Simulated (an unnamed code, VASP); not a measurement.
# MoSe2 in two plane-wave programs, part 2 of 2

Wanted: the spread between two codes on one cell, functional and k mesh. The cell is taken from a series of VASP runs on this material, whose earlier steps may have relaxed, scaled or displaced it; both programs get it as it stands.

VASP 6.6.1 and the unnamed code.

So far. Step 4 (Side by side): The walks stopped with 0.00 GPa left in the unnamed code and 0.02 GPa in VASP; each walk ends within a tolerance, so the volume difference is uncertain by about these residues over the bulk modulus, most in soft cells.

### 5. The unnamed code: zone-centre phonons, PBE with D3(BJ)

Level of this step: the unnamed code beside VASP: Kohn-Sham DFT, plane waves, PBE with D3(BJ) (unnamed code).

Second derivatives magnify differences that forces hide, and they need a tight electronic threshold.

The cell is taken from a series of VASP runs on this material, whose earlier steps may have relaxed, scaled or displaced it; both programs get it as it stands.

Input file input.yaml:

```yaml
crystal:
  lattice:
    - [3.2752663999, 0.0, 0.0]
    - [-1.6376332, 2.8364639065, 0.0]
    - [0.0, 0.0, 12.6966344002]
  atoms:
    - { symbol: Mo, position: [0.3333333333, 0.6666666667, 0.25] }
    - { symbol: Mo, position: [0.6666666667, 0.3333333333, 0.75] }
    - { symbol: Se, position: [0.3333333333, 0.6666666667, 0.6180149227] }
    - { symbol: Se, position: [0.6666666667, 0.3333333333, 0.1180149227] }
    - { symbol: Se, position: [0.3333333333, 0.6666666667, 0.8819850773] }
    - { symbol: Se, position: [0.6666666667, 0.3333333333, 0.3819850773] }
hamiltonian:
  xc: pbe
  pseudopotentials: { kind: paw }
  dispersion: d3bj
kpoints:
  mp_grid: { grid: [15, 15, 4] }
scf:
  occupations: { method: gaussian, width: 0.05 }
phonons:
  method: dfpt
  qpoints: [[0, 0, 0]]
```

Started as:

```sh
> dft run input.yaml --threads 4 --pin off --max-ram 9216MiB --backend cpu --events-out ev --progress --plain --runs-dir out
```

Numbers of over 12 decimals in the logs are rounded to 6 here.

The log of the run:

```text
[...]
Crystal: 6 atoms, lattice volume = 117.954 Å³
Basis set: ecut = 420 eV, 2347 PW (Γ), exchange–correlation on 48×48×180 points (8 copies of the dense FFT grid, shifted against one another)
Bands: 56, of which v1, the nominal top of the filled ones, is band 46 counted from 1 (45 counted from 0)
Symmetry: 24 space group operations
k-points: 248 of 900 (irreducible under 2 space group operations, time reversal used)
[...]
non-analytic LO–TO correction: not included (Born effective charges unavailable; polar crystals: no LO–TO splitting at Γ)
--- Phonons (arbitrary-q DFPT): 1 explicit q-point ---
  q = [0, 0, 0] (of the zone-centre solve; hermiticity 1.51e-6, symmetrization 4.08e-7): -0.00 0.00 0.00 30.90 30.90 53.11 165.04 165.04 167.42 167.42 237.50 244.23 281.89 281.89 282.15 282.15 345.66 349.61
  sum rule: each row above includes the acoustic sum rule's correction from the zone centre's row sums; it moved no ω² by more than (0.30 cm⁻¹)²
[key lines of the parts left out:]
SCF converged after 10 iterations
Free energy (F): -31795.173735 eV
Fermi energy:    13.296713 eV
```

It took 4.1 min on 4 threads of Arm Neoverse V1, shared host; peak memory 4.5 GiB; 16 min of CPU time.

### 6. VASP: zone-centre phonons, PBE with D3(BJ)

The same cell, functional, mesh and smearing now go to VASP, with its own data sets and cutoff.

Input file INCAR:

```
SYSTEM = MoSe2
PREC = Accurate
ENCUT = 400
EDIFF = 1E-08
NELM = 100
ISMEAR = 0
SIGMA = 0.05
LREAL = .FALSE.
ALGO = Normal
GGA = PE
IVDW = 12
NBANDS = 32
LASPH = .TRUE.
LORBIT = 11
LWAVE = .FALSE.
LCHARG = .FALSE.
KPAR = 4
IBRION = 6
NFREE = 2
POTIM = 0.015
ISIF = 2
NSW = 1
```

Input file POSCAR:

```
MoSe2
1.0
    3.2752663999      0.0000000000      0.0000000000
   -1.6376332000      2.8364639065      0.0000000000
    0.0000000000      0.0000000000     12.6966344002
Mo Se
2 4
Direct
    0.3333333333      0.6666666667      0.2500000000
    0.6666666667      0.3333333333      0.7500000000
    0.3333333333      0.6666666667      0.6180149227
    0.6666666667      0.3333333333      0.1180149227
    0.3333333333      0.6666666667      0.8819850773
    0.6666666667      0.3333333333      0.3819850773
```

Input file KPOINTS:

```
Automatic mesh
0
Gamma
15 15 4
0 0 0
```

Potentials, in the order of the species: Mo_sv and Se (PBE family, release 64).

Started as:

```sh
> mpirun -np 4 vasp_std
```

The log of the run:

```text
[... set-up lines as in an earlier step ...]
 entering main loop
       N       E                     dE             d eps       ncg     rms          rms(c)
DAV:   1     0.373444275392E+03    0.37344E+03   -0.25688E+04  5976   0.124E+03
DAV:   2    -0.224791255678E+02   -0.39592E+03   -0.38564E+03  6536   0.339E+02
DAV:   3    -0.413614017199E+02   -0.18882E+02   -0.18718E+02  6504   0.652E+01
DAV:   4    -0.417141640126E+02   -0.35276E+00   -0.35165E+00  6320   0.847E+00
[...]
DAV:  15    -0.397922817549E+02   -0.54994E-07   -0.31799E-07  5648   0.265E-03    0.327E-03
DAV:  16    -0.397922817537E+02    0.12387E-08   -0.17679E-07  6696   0.224E-03    0.298E-04
DAV:  17    -0.397922817514E+02    0.22674E-08   -0.57529E-09  4120   0.363E-04
   1 F= -.42678685E+02 E0= -.42678685E+02  d E =-.396195E-17
[... from here on, the cycles between the ionic steps are left out ...]
   2 F= -.42676704E+02 E0= -.42676704E+02  d E =-.157585E-17
   3 F= -.42676704E+02 E0= -.42676704E+02  d E =-.157369E-17
   4 F= -.42675676E+02 E0= -.42675676E+02  d E =-.678402E-17
   5 F= -.42675676E+02 E0= -.42675676E+02  d E =-.677792E-17
   6 F= -.42677737E+02 E0= -.42677737E+02  d E =-.248087E-17
   7 F= -.42677737E+02 E0= -.42677737E+02  d E =-.248185E-17
   8 F= -.42676809E+02 E0= -.42676809E+02  d E =-.599924E-18
   9 F= -.42677110E+02 E0= -.42677110E+02  d E =-.350017E-16
 Finite differences progress:
  Degree of freedom:   4/  4
  Displacement:        2/  2
  Total:               8/  8
```

OUTCAR, selected parts (step 6):

```text
  FREE ENERGIE OF THE ION-ELECTRON SYSTEM (eV)
  ---------------------------------------------------
  free  energy   TOTEN  =       -42.6771096465 eV

  energy  without entropy=      -42.6771096465  energy(sigma->0) =      -42.67710965

[... 1 further part left out ...]
```

### 7. Differences

What differs besides the data sets and the points named for the pairs above, as far as they apply: the unnamed code takes the dispersion share of the force constants at frozen C6 weights, VASP differentiates the full forces; VASP uses finite displacements, the unnamed code perturbation theory. Total energies have different zeros and are not compared.

The two programs side by side:

| quantity | unnamed code | VASP | difference |
| --- | --- | --- | --- |
| optical mode 1 to 2 (cm⁻¹) | 30.9 | 31.3 | -0.4 |
| optical mode 3 (cm⁻¹) | 53.1 | 53.5 | -0.72 % |
| optical mode 4 to 5 (cm⁻¹) | 165.0 | 165.3 | -0.14 % |
| optical mode 6 to 7 (cm⁻¹) | 167.4 | 167.7 | -0.14 % |
| optical mode 8 (cm⁻¹) | 237.5 | 238.2 | -0.31 % |
| optical mode 9 (cm⁻¹) | 244.2 | 245.0 | -0.30 % |
| optical mode 10 to 11 (cm⁻¹) | 281.9 | 282.3 | -0.15 % |
| optical mode 12 to 13 (cm⁻¹) | 282.1 | 282.6 | -0.15 % |
| optical mode 14 (cm⁻¹) | 345.7 | 346.8 | -0.32 % |
| optical mode 15 (cm⁻¹) | 349.6 | 350.8 | -0.33 % |

Modes are paired by rising frequency and degeneracy, not by their patterns, so a pair may still set unlike modes beside each other.

### 8. What came out

* difference in volume (relaxation of cell and atoms, PBE with D3(BJ)): 0.38 %
* r.m.s. difference of the optical zone-centre modes, each program's sorted by frequency (zone-centre phonons, PBE with D3(BJ)): 0.58 cm⁻¹
* difference in optical mode 3 (zone-centre phonons, PBE with D3(BJ)): -0.7 %

**Reading.** The difference in volume is 0.38 % (relaxation of cell and atoms, PBE with D3(BJ)), within the 1.2 % picked in this series as the mark of a large difference, as far as the stopping tolerances let one tell. Among the rows given in per cent, the largest difference of the zone-centre phonons, PBE with D3(BJ) pair is in optical mode 3, -0.7 %. 1 further run of this series is not shown here. Such differences can come from data sets, numerical settings and the points named under the comparisons, not from the functional's error against experiment.

[Lines on the potential files, build, host, timing and source positions are cut from VASP's logs without a mark.]

[Logs are printed without paths, hosts, clocks, repeated set-up lines and the standing remarks that a program may print on its own settings, such as how far it seeks lower states.]

[Hosts, paths, dates, database ids (printed as entryN), source tags and the programs' standing remarks are cut or masked in the printed files.]
